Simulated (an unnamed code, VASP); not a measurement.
# CsH: VASP beside the unnamed code, part 2 of 2

Aim: how closely do two programs agree when they are given the same cell, functional and k mesh? The structure shown is the end of the unnamed-code relaxation below.

VASP 6.6.1 and the unnamed code.

So far: Set-up; the unnamed code: relaxation, HSE06.

## (3) VASP: single point, HSE06

Level of this step: HSE06; plane waves and PAW (Cs_sv, H) (VASP).

The same cell, functional, mesh and smearing now go to VASP, with its own data sets.

Lines of VASP's logs that name or quote its potential files are left out.

The run reads the wave functions of an earlier VASP run, which isn't shown here.

Contents of INCAR:

```
SYSTEM = CsH
PREC = Accurate
ENCUT = 400
EDIFF = 1E-06
NELM = 100
ISMEAR = 0
SIGMA = 0.02
LREAL = .FALSE.
ALGO = Normal
LHFCALC = .TRUE.
AEXX = 0.25
GGA = PE
HFSCREEN = 0.208
LASPH = .TRUE.
NBANDS = 11
PRECFOCK = Fast
LORBIT = 11
LWAVE = .FALSE.
LCHARG = .FALSE.
KPAR = 8
ISIF = 2
```

Contents of POSCAR:

```
CsH
1.0
    0.0000000000      3.2022903654      3.2022903654
    3.2022903654      0.0000000000      3.2022903654
    3.2022903654      3.2022903654      0.0000000000
Cs H
1 1
Direct
    0.0000000000      0.0000000000      0.0000000000
    0.5000000000      0.5000000000      0.5000000000
```

Contents of KPOINTS:

```
Automatic mesh
0
Gamma
6 6 6
0 0 0
```

Potentials, in the order of the species: Cs_sv and H (PBE family, release 64).

The run is started by

```
$ mpirun -np 8 vasp_std
```

Numbers of over 12 decimals in the logs are rounded to 6 here.

The program printed:

```text
[banner, memory and clock lines left out]
running    8 mpi-ranks, on    1 nodes
 distrk:  each k-point on    1 cores,    8 groups
 distr:  one band on    1 cores,    1 groups

 POSCAR found type information on POSCAR CsH
 POSCAR found :  2 types and       2 ions
|                                                                             |
|           W    W    AA    RRRRR   N    N  II  N    N   GGGG   !!!           |
|           W    W   A  A   R    R  NN   N  II  NN   N  G    G  !!!           |
|           W    W  A    A  R    R  N N  N  II  N N  N  G       !!!           |
|           W WW W  AAAAAA  RRRRR   N  N N  II  N  N N  G  GGG   !            |
|           WW  WW  A    A  R   R   N   NN  II  N   NN  G    G                |
|           W    W  A    A  R    R  N    N  II  N    N   GGGG   !!!           |
|                                                                             |
|     For optimal performance we recommend to set                             |
|       NCORE = 2 up to number-of-cores-per-socket                            |
|     NCORE specifies how many cores store one orbital (NPAR=cpu/NCORE).      |
|     This setting can greatly improve the performance of VASP for DFT.       |
|     The default, NCORE=1 might be grossly inefficient on modern             |
|     multi-core architectures or massively parallel machines. Do your        |
|     Unfortunately you need to use the default for GW and RPA                |
|     calculations (for HF NCORE is supported but not extensively tested      |
|     yet).                                                                   |
|                                                                             |

 LDA part: xc-table for (Slater+PW92), standard interpolation
 found WAVECAR, reading the header
 POSCAR, INCAR and KPOINTS ok, starting setup
 FFT: planning ... GRIDC
 FFT: planning ... GRID_SOFT
 FFT: planning ... GRID
 reading WAVECAR
 the WAVECAR file was read successfully
 initial charge from wavefunction
 entering main loop
       N       E                     dE             d eps       ncg     rms          rms(c)
DAV:   1    -0.520078836695E+01   -0.52008E+01   -0.37182E-01   352   0.439E+00    0.100E+00
DAV:   2    -0.520238486844E+01   -0.15965E-02   -0.45710E-03   407   0.344E-01    0.638E-01
DAV:   3    -0.520195490334E+01    0.42997E-03   -0.44974E-04   417   0.144E-01    0.379E-01
DAV:   4    -0.520184852125E+01    0.10638E-03   -0.17210E-04   385   0.870E-02    0.223E-01
DAV:   5    -0.520182704463E+01    0.21477E-04   -0.40251E-05   394   0.468E-02    0.132E-01
DAV:   6    -0.520182444208E+01    0.26025E-05   -0.84012E-06   405   0.243E-02    0.779E-02
DAV:   7    -0.520182548942E+01   -0.10473E-05   -0.22870E-06   385   0.140E-02    0.459E-02
DAV:   8    -0.520182733697E+01   -0.18475E-05   -0.78438E-07   353   0.849E-03    0.272E-02
DAV:   9    -0.520182868358E+01   -0.13466E-05   -0.33031E-07   335   0.540E-03    0.160E-02
DAV:  10    -0.520182967718E+01   -0.99360E-06   -0.13614E-07   215   0.337E-03
   1 F= -.52018297E+01 E0= -.52018297E+01  d E =-.124682E-15
```

Parts of OUTCAR (step 3):

```text
ion  position               nearest neighbor table
   1  0.000  0.000  0.000-
   2  0.500  0.500  0.500-

  LATTYP: Found a face centered cubic cell.
 ALAT       =     6.4045807308

 Subroutine GETGRP returns: Found 48 space group operations
 (whereof 48 operations were pure point group operations)

The static configuration has the point symmetry O_h .

 Found     16 irreducible k-points:

   k-points           NKPTS =     16   k-points in BZ     NKDIM =    216   number of bands    NBANDS=     11

   dimension x,y,z NGX =    30 NGY =   30 NGZ =   30
   dimension x,y,z NGXF=    60 NGYF=   60 NGZF=   60

   ENCUT  =  400.0 eV  29.40 Ry    5.42 a.u.   7.39  7.39  7.39*2*pi/ulx,y,z

   NELECT =      10.0000    total number of electrons

 k-points in reciprocal lattice and weights: Automatic mesh
   0.00000000  0.00000000  0.00000000       0.005
   0.16666667  0.00000000  0.00000000       0.037
   0.33333333  0.00000000  0.00000000       0.037
   0.50000000  0.00000000  0.00000000       0.019
   0.16666667  0.16666667  0.00000000       0.028
   0.33333333  0.16666667  0.00000000       0.111
   0.50000000  0.16666667  0.00000000       0.111
  -0.33333333  0.16666667  0.00000000       0.111
  -0.16666667  0.16666667  0.00000000       0.056
[...]
-0.33333333  0.33333333  0.16666667       0.111
  -0.33333333  0.50000000  0.16666667       0.056

  exchange ACFDT corr.  =         0.00000000  see jH, gK, PRB 81, 115126

 average (electrostatic) potential at core
       1 -46.1571       2 -28.9880

 E-fermi :  -0.5132

 k-point     1 :       0.0000    0.0000    0.0000
  band No.  band energies     occupation
      1     -23.5140      2.00000
      2      -8.9631      2.00000
      3      -8.9631      2.00000
      4      -8.9631      2.00000
      5      -2.3665      2.00000
      6       5.7304      0.00000
      7       5.7304      0.00000
      8       5.7304      0.00000
      9       6.3164      0.00000
     10       7.5653      0.00000
    ...

 k-point     2 :       0.1667    0.0000    0.0000
  band No.  band energies     occupation
      1     -23.4939      2.00000
      2      -9.2034      2.00000
      3      -8.9867      2.00000
      4      -8.9867      2.00000
      5      -1.9490      2.00000
      6       4.8041      0.00000
      7       5.8757      0.00000
      8       5.8757      0.00000
      9       6.1866      0.00000
     10       7.1290      0.00000
    ...

 k-point     3 :       0.3333    0.0000    0.0000
  band No.  band energies     occupation
      1     -23.4532      2.00000
      2      -9.6291      2.00000
      3      -9.0332      2.00000
      4      -9.0332      2.00000
      5      -1.0989      2.00000
      6       3.3219      0.00000
      7       5.5004      0.00000
      8       5.5004      0.00000
      9       6.8300      0.00000
     10       7.8807      0.00000
    ...

  Total       -0.0358933     -0.0358933     -0.0358933      0.0000000      0.0000000      0.0000000
  in kB       -0.8756117     -0.8756117     -0.8756117      0.0000000      0.0000000      0.0000000
  external PRESSURE =      -0.8756117 kB  Pullay stress =       0.0000000 kB

  energy-cutoff  :      400.00
  volume of cell :       65.68
      direct lattice vectors                 reciprocal lattice vectors
     0.000000000  3.202290365  3.202290365    -0.156138246  0.156138246  0.156138246
     3.202290365  0.000000000  3.202290365     0.156138246 -0.156138246  0.156138246
     3.202290365  3.202290365  0.000000000     0.156138246  0.156138246 -0.156138246

 POSITION                                       TOTAL-FORCE (eV/Angst)
 -----------------------------------------------------------------------------------
      0.00000      0.00000      0.00000         0.000000     -0.000000     -0.000000
      3.20229      3.20229      3.20229        -0.000000      0.000000      0.000000
 -----------------------------------------------------------------------------------
    total drift:                               -0.000000     -0.000000     -0.000000

  FREE ENERGIE OF THE ION-ELECTRON SYSTEM (eV)
  ---------------------------------------------------
  free  energy   TOTEN  =        -5.2018296772 eV

  energy  without entropy=       -5.2018296772  energy(sigma->0) =       -5.20182968

 total charge
# of ion       s       p       d       tot
------------------------------------------
    1        2.151   4.733   0.029   6.912
    2        0.488   0.000   0.000   0.489
--------------------------------------------------
tot          2.639   4.733   0.029   7.401

[... 3 further parts left out ...]
```

The run ends at a pressure of -0.09 GPa.

## (4) Comparison

Known differences besides the potentials themselves: exact exchange at q = 0 is treated differently, which shows on coarse meshes; VASP keeps PBE cores, the unnamed code makes them for the functional; the cutoff is 420 eV in the unnamed code and 400 eV in VASP; the unnamed code's pressure holds a Pulay correction, VASP's none; VASP takes a coarser grid for exact exchange (PRECFOCK = Fast). Total energies have different zeros and are not compared.

Both answers:

```csv
quantity,unnamed code,VASP,difference
pressure (GPa),0.00,-0.09,+0.09
gap on the k mesh (eV),3.272,3.257,+0.014
```

A gap on the mesh is an upper bound, since the band edges may lie between its points.

## (5) Results

```json
{
 "difference in gap on the k mesh (single point, HSE06)": "0.014 eV"
}
```

The difference in gap on the k mesh is 0.014 eV (single point, HSE06), within the 0.08 eV picked in this series as the mark of a large difference. 1 further pair of this series is not shown here. Such differences can come from data sets, numerical settings and the points named under the comparisons, not from the functional's error against experiment.

[Lines on the potential files, build, host, timing and source positions are cut from VASP's logs without a mark.]

[Logs are printed without paths, hosts, clocks, repeated set-up lines and the standing remarks that a program may print on its own settings, such as how far it seeks lower states.]

[Hosts, paths, dates, database ids (printed as entryN), source tags and the programs' standing remarks are cut or masked in the printed files.]

[VASP runs that did not converge can be left out without a line of their own.]
